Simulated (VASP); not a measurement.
# GaAs: relaxation of the cell

GaAs, F-43m (no. 216), 2 atoms in the cell. PBE; PAW potentials As, Ga_d (PBE set).

## Input

INCAR.step1:
```
PREC     = Accurate       # precision mode
ENCUT    = 510            # plane-wave cutoff, eV
EDIFF    = 1E-8           # SCF threshold, eV
ISMEAR   = 0              # smearing method
SIGMA    = 0.02           # smearing width, eV
LREAL    = F              # projectors in reciprocal space
LASPH    = T              # aspherical terms in the spheres
ALGO     = Normal         # electronic algorithm
NELM     = 120            # most SCF steps
LWAVE    = F              # write WAVECAR
LCHARG   = F              # write CHGCAR
GGA      = PE             # functional
IBRION   = 2              # ionic algorithm
ISIF     = 3              # what is computed and relaxed
NSW      = 60             # ionic steps
EDIFFG   = -0.005         # ionic threshold
KPAR     = 2             
```

INCAR.step2, as INCAR.step1 but for:
```
- IBRION = 2
- EDIFFG = -0.005
+ IBRION = 1
+ EDIFFG = -0.001
```

KPOINTS:
```
k-points
0
Gamma
  9 9 9
```

POSCAR.step1:
```
GaAs
1.0
    0.0000000000      2.8268500000      2.8268500000
    2.8268500000      0.0000000000      2.8268500000
    2.8268500000      2.8268500000      0.0000000000
As Ga
1 1
Direct
    0.7500000000      0.7500000000      0.7500000000
    0.0000000000      0.0000000000      0.0000000000
```

Commands (each step's output is kept before the next begins):
```
cat potpaw_PBE.64/As/POTCAR potpaw_PBE.64/Ga_d/POTCAR > POTCAR
cp INCAR.step1 INCAR
cp POSCAR.step1 POSCAR
mpirun -np 2 vasp_std > vasp.out
cp CONTCAR POSCAR
cp INCAR.step2 INCAR
mpirun -np 2 vasp_std > vasp.out
```

## Result

- Volume (A^3): 47.533
- Pressure left (GPa): 0.00
- Ionic steps: 5
- SCF steps in all: 58

Ionic steps:

| Step | Energy (eV) | Volume (A^3/atom) | Pressure (GPa) | SCF steps |
|---|---|---|---|---|
| 1 | -8.24965 | 22.5896 | 3.47 | 16 |
| 2 | -8.27049 | 24.2268 | -1.09 | 11 |
| 3 | -8.27381 | 23.7614 | -0.01 | 9 |
| 4 | -8.27397 | 23.7614 | 0.01 | 16 |
| 5 | -8.27397 | 23.7666 | -0.00 | 6 |

The volume after each pass is 23.7614, 23.7666 A^3/atom.

VASP 6.6.1 took 57 s on 2 cores (Intel Xeon Platinum 8259CL @ 2.50GHz (Skylake/Cascade Lake)), a shared host.
